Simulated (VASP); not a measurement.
# ZrTiN2 (P4/mmm) in VASP: a series of runs, part 2 of 2

VASP 6.6.1.

### Step 3. Single point, r2SCAN

This run uses another cell than the first one, of 11.57 Å³/atom, 1.040 times its volume.

Contents of POSCAR:

```
ZrTiN2
1.0
    3.2003101747      0.0000000000      0.0000000000
    0.0000000000      3.2003101747      0.0000000000
    0.0000000000      0.0000000000      4.5183495063
Zr Ti N
1 1 2
Direct
    0.0000000000      0.0000000000      0.0000000000
    0.5000000000      0.5000000000      0.5000000000
    0.0000000000      0.0000000000      0.5000000000
    0.5000000000      0.5000000000      0.0000000000
```

Contents of INCAR.step1:

```
PREC = Accurate ; ENCUT = 520
ISMEAR = -1 ; SIGMA = 0.1
LREAL = F ; LASPH = T
NELM = 60 ; NBANDS = 25
GGA = PE ; ALGO = Normal
EDIFF = 1E-4 ; LWAVE = T
LCHARG = F
```

Contents of INCAR.step2:

```
PREC = Accurate ; ENCUT = 520
EDIFF = 1E-6 ; ISMEAR = -1
SIGMA = 0.1 ; LREAL = F
LASPH = T ; NELM = 60
ALGO = Normal ; ISIF = 2
LWAVE = F ; LCHARG = F
METAGGA = R2SCAN ; LMIXTAU = T
NBANDS = 25 ; ISTART = 1
```

Contents of KPOINTS:

```
regular mesh
0
Gamma
  7 7 5
```

Potentials or basis: VASP PAW PBE potentials, release 64 (Zr_sv, Ti_sv, N).

Launch:

```
$ cat potpaw_PBE.64/Zr_sv/POTCAR potpaw_PBE.64/Ti_sv/POTCAR potpaw_PBE.64/N/POTCAR > POTCAR
$ cp INCAR.step1 INCAR
$ mpirun -np 1 vasp_std > vasp.out
$ cp INCAR.step2 INCAR
$ mpirun -np 1 vasp_std > vasp.out
```

OUTCAR:

```text
PREC = Accurate
   ENCUT = 520
   EDIFF = 1E-6
   ISMEAR = -1
   LREAL = F
   LASPH = T
   NELM = 60
   ISIF = 2
   METAGGA = R2SCAN
   ISTART = 1

 ion  position               nearest neighbor table
   1  0.000  0.000  0.000-   3 2.26   3 2.26   4 2.26   4 2.26   4 2.26   4 2.26   2 3.20   2 3.20
                             2 3.20   2 3.20   2 3.20   2 3.20   2 3.20   2 3.20
   2  0.500  0.500  0.500-   4 2.26   4 2.26   3 2.26   3 2.26   3 2.26   3 2.26   1 3.20   1 3.20
                             1 3.20   1 3.20   1 3.20   1 3.20   1 3.20   1 3.20
   3  0.000  0.000  0.500-   1 2.26   1 2.26   2 2.26   2 2.26   2 2.26   2 2.26
[... 877 lines left out ...]
  -------------------------------------------------------------------------------------
  Total       -3.6627545     -3.6627545     -4.0149682      0.0000000      0.0000000      0.0000000
  in kB     -126.8102715   -126.8102715   -139.0044560      0.0000000      0.0000000      0.0000000
  external PRESSURE =    -130.8749997 kB  Pullay stress =       0.0000000 kB

 VOLUME and BASIS-vectors are now :
 -----------------------------------------------------------------------------
  energy-cutoff  :      520.00
  volume of cell :       46.28
      direct lattice vectors                 reciprocal lattice vectors
     3.200310175  0.000000000  0.000000000     0.312469712  0.000000000  0.000000000
     0.000000000  3.200310175  0.000000000     0.000000000  0.312469712  0.000000000
     0.000000000  0.000000000  4.518349506     0.000000000  0.000000000  0.221319754

 POSITION                                       TOTAL-FORCE (eV/Angst)
 -----------------------------------------------------------------------------------
      0.00000      0.00000      0.00000         0.000000      0.000000      0.000000
      1.60016      1.60016      2.25917         0.000000      0.000000      0.000000
      0.00000      0.00000      2.25917         0.000000      0.000000      0.000000
      1.60016      1.60016      0.00000         0.000000      0.000000      0.000000
 -----------------------------------------------------------------------------------
    total drift:                                0.000000     -0.000000     -0.000000

  FREE ENERGIE OF THE ION-ELECTRON SYSTEM (eV)
  ---------------------------------------------------
  free  energy   TOTEN  =       -61.4736863448 eV

  energy  without entropy=      -61.4128180571  energy(sigma->0) =      -61.44325220
```

OSZICAR.step1:

```text
N       E                     dE             d eps       ncg     rms          rms(c)
DAV:   1     0.382762792326E+03    0.38276E+03   -0.17715E+04  1500   0.155E+03
DAV:   2    -0.898122558048E+01   -0.39174E+03   -0.37249E+03  1680   0.451E+02
DAV:   3    -0.463527953192E+02   -0.37372E+02   -0.36648E+02  2233   0.132E+02
DAV:   4    -0.486540715594E+02   -0.23013E+01   -0.22886E+01  2128   0.272E+01
DAV:   5    -0.487336251849E+02   -0.79554E-01   -0.79539E-01  2069   0.456E+00    0.281E+01
DAV:   6    -0.411234247974E+02    0.76102E+01   -0.58057E+01  2061   0.529E+01    0.143E+01
DAV:   7    -0.402834671299E+02    0.83996E+00   -0.22080E+01  1954   0.362E+01    0.952E+00
DAV:   8    -0.397166407412E+02    0.56683E+00   -0.29334E+00  1824   0.107E+01    0.513E+00
DAV:   9    -0.397165329006E+02    0.10784E-03   -0.73060E-01  2390   0.620E+00    0.204E+00
DAV:  10    -0.396713386080E+02    0.45194E-01   -0.36346E-01  2059   0.458E+00    0.532E-01
DAV:  11    -0.396690578706E+02    0.22807E-02   -0.19740E-02  1953   0.103E+00    0.137E-01
DAV:  12    -0.396690867608E+02   -0.28890E-04   -0.74929E-04  1896   0.227E-01
   1 F= -.39669087E+02 E0= -.39638385E+02  d E =-.614037E-01
```

Run time: 48 s. Hardware: 1 thread of Intel Xeon Platinum 8481C at 2.70GHz (Sapphire Rapids), shared host; peak memory 0.18 GiB.

Results:

| Property | Result |
| --- | --- |
| Free energy | -61.4737 eV |
| Pressure | -13.1 GPa |
| Band gap on the k mesh | none (metal or under the smearing width) |

Stress tensor (GPa, compression positive):
```
-12.68   0.00   0.00
  0.00 -12.68   0.00
  0.00   0.00 -13.90
```

Caveat: the PAW data sets were made with another functional, which shifts forces and pressure a little.

### Step 4. Single point, r2SCAN

This run uses another cell than the first one, of 12.01 Å³/atom, 1.080 times its volume.

Contents of POSCAR:

```
ZrTiN2
1.0
    3.2408247310      0.0000000000      0.0000000000
    0.0000000000      3.2408247310      0.0000000000
    0.0000000000      0.0000000000      4.5755498762
Zr Ti N
1 1 2
Direct
    0.0000000000      0.0000000000      0.0000000000
    0.5000000000      0.5000000000      0.5000000000
    0.0000000000      0.0000000000      0.5000000000
    0.5000000000      0.5000000000      0.0000000000
```

Contents of INCAR.step1:

```
SYSTEM = ZrTiN2
PREC = Accurate ; ENCUT = 520
ISMEAR = -1 ; SIGMA = 0.1
LREAL = .FALSE. ; LASPH = .TRUE.
NELM = 80 ; NBANDS = 25
GGA = PE ; ALGO = Normal
EDIFF = 1E-4 ; LWAVE = .TRUE.
LCHARG = .FALSE.
```

Contents of INCAR.step2:

```
SYSTEM = ZrTiN2
PREC = Accurate ; ENCUT = 520
EDIFF = 1E-6 ; ISMEAR = -1
SIGMA = 0.1 ; LREAL = .FALSE.
LASPH = .TRUE. ; NELM = 80
ALGO = Normal ; ISIF = 2
LWAVE = .FALSE. ; LCHARG = .FALSE.
METAGGA = R2SCAN ; LMIXTAU = .TRUE.
NBANDS = 25 ; ISTART = 1
```

Contents of KPOINTS:

```
regular mesh
0
G
  7 7 5
  0 0 0
```

Launch:

```
$ cat potpaw_PBE.64/Zr_sv/POTCAR potpaw_PBE.64/Ti_sv/POTCAR potpaw_PBE.64/N/POTCAR > POTCAR
$ cp INCAR.step1 INCAR
$ mpirun -np 1 vasp_std > vasp.out
$ cp INCAR.step2 INCAR
$ mpirun -np 1 vasp_std > vasp.out
```

Run time: 54 s. Hardware: 1 thread of Intel Xeon Platinum 8481C at 2.70GHz (Sapphire Rapids), shared host; peak memory 0.19 GiB.

The run converged. Its results:

* Free energy: -61.2881 eV
* Pressure: -20.4 GPa
* Band gap on the k mesh: none (metal or under the smearing width)

Stress tensor (GPa, compression positive):
```
-20.07   0.00   0.00
  0.00 -20.07   0.00
  0.00   0.00 -21.20
```

Levels at points of the mesh, in eV from the Fermi level:
| k point | band 14 | band 15 | band 16 | band 17 | band 18 | band 19 | band 20 | band 21 |
| --- | --- | --- | --- | --- | --- | --- | --- | --- |
| (0.00, 0.00, 0.00) | -2.85 | -2.54 | -2.54 | -2.49 | -0.46 | -0.46 | -0.42 | 0.61 |

Caveat: so large a pressure means that the cell lies far from this level's equilibrium, or that cutoff or potentials fall short; the potentials were made for another functional, which shifts forces and pressure.

### Step 5. Single point, r2SCAN

This run uses another cell than the first one, of 12.46 Å³/atom, 1.120 times its volume.

Contents of POSCAR:

```
ZrTiN2
1.0
    3.2803508794      0.0000000000      0.0000000000
    0.0000000000      3.2803508794      0.0000000000
    0.0000000000      0.0000000000      4.6313547647
Zr Ti N
1 1 2
Direct
    0.0000000000      0.0000000000      0.0000000000
    0.5000000000      0.5000000000      0.5000000000
    0.0000000000      0.0000000000      0.5000000000
    0.5000000000      0.5000000000      0.0000000000
```

Contents of INCAR.step1:

```
SYSTEM = ZrTiN2
PREC     = Accurate       ! precision mode
ENCUT    = 520            ! plane-wave cutoff, eV
ISMEAR   = -1             ! smearing method
SIGMA    = 0.1            ! smearing width, eV
LREAL    = .FALSE.        ! projectors in reciprocal space
LASPH    = .TRUE.         ! aspherical terms in the spheres
NELM     = 80             ! most SCF steps
NBANDS   = 25             ! bands
GGA      = PE             ! functional
ALGO     = Normal         ! electronic algorithm
EDIFF    = 1E-4           ! SCF threshold, eV
LWAVE    = .TRUE.         ! write WAVECAR
LCHARG   = .FALSE.        ! write CHGCAR
```

Contents of INCAR.step2:

```
SYSTEM = ZrTiN2
PREC     = Accurate       ! precision mode
ENCUT    = 520            ! plane-wave cutoff, eV
EDIFF    = 1E-6           ! SCF threshold, eV
ISMEAR   = -1             ! smearing method
SIGMA    = 0.1            ! smearing width, eV
LREAL    = .FALSE.        ! projectors in reciprocal space
LASPH    = .TRUE.         ! aspherical terms in the spheres
NELM     = 80             ! most SCF steps
ALGO     = Normal         ! electronic algorithm
ISIF     = 2              ! what is computed and relaxed
LWAVE    = .FALSE.        ! write WAVECAR
LCHARG   = .FALSE.        ! write CHGCAR
METAGGA  = R2SCAN         ! meta-GGA
LMIXTAU  = .TRUE.       
NBANDS   = 25             ! bands
ISTART   = 1
```

KPOINTS is that of step 4.

Launch:

```
$ cat potpaw_PBE.64/Zr_sv/POTCAR potpaw_PBE.64/Ti_sv/POTCAR potpaw_PBE.64/N/POTCAR > POTCAR
$ cp INCAR.step1 INCAR
$ mpirun -np 1 vasp_std > vasp.out
$ cp INCAR.step2 INCAR
$ mpirun -np 1 vasp_std > vasp.out
```

Run time: 53 s. Hardware: 1 thread of Intel Xeon Platinum 8481C at 2.70GHz (Sapphire Rapids), shared host; peak memory 0.18 GiB.

It converged, with:

```
Free energy            : -61.0288 eV
Pressure               : -26.4 GPa
Band gap on the k mesh : none (metal or under the smearing width)
```

Stress tensor (GPa, compression positive):
```
-26.05   0.00   0.00
  0.00 -26.05   0.00
  0.00   0.00 -27.09
```

Levels at points of the mesh, in eV from the Fermi level:
```tsv
k point	band 14	band 15	band 16	band 17	band 18	band 19	band 20	band 21
(0.00, 0.00, 0.00)	-2.71	-2.47	-2.47	-2.43	-0.43	-0.43	-0.39	0.58
```

Caveat: so large a pressure means that the cell lies far from this level's equilibrium, or that cutoff or potentials fall short; the potentials were made for another functional, which shifts forces and pressure.

### Step 6. Summary

| cell | gap on the mesh (eV) | pressure (GPa) |
| --- | --- | --- |
| P4/mmm, 11.12 Å³/atom | none | -4.0 |
| P4/mmm, 11.57 Å³/atom | none | -13.1 |
| P4/mmm, 12.01 Å³/atom | none | -20.4 |
| P4/mmm, 12.46 Å³/atom | none | -26.4 |

Alike in all rows: task single point; level r2SCAN; potentials or basis VASP PAW PBE potentials, release 64 (Zr_sv, Ti_sv, N); no spin polarisation; k mesh 7 × 7 × 5; cutoff (eV) 520; smearing fermi-dirac 0.1 eV.

Every run on the cell as given and a fine mesh finds a metal.

Caveats: the PAW data sets were made with another functional, which shifts forces and pressure a little (some runs); so large a pressure means that the cell lies far from this level's equilibrium, or that cutoff or potentials fall short (some runs); the potentials were made for another functional, which shifts forces and pressure (some runs).

Total energies depend on the potentials used, so only differences within one code and one set of settings carry meaning.
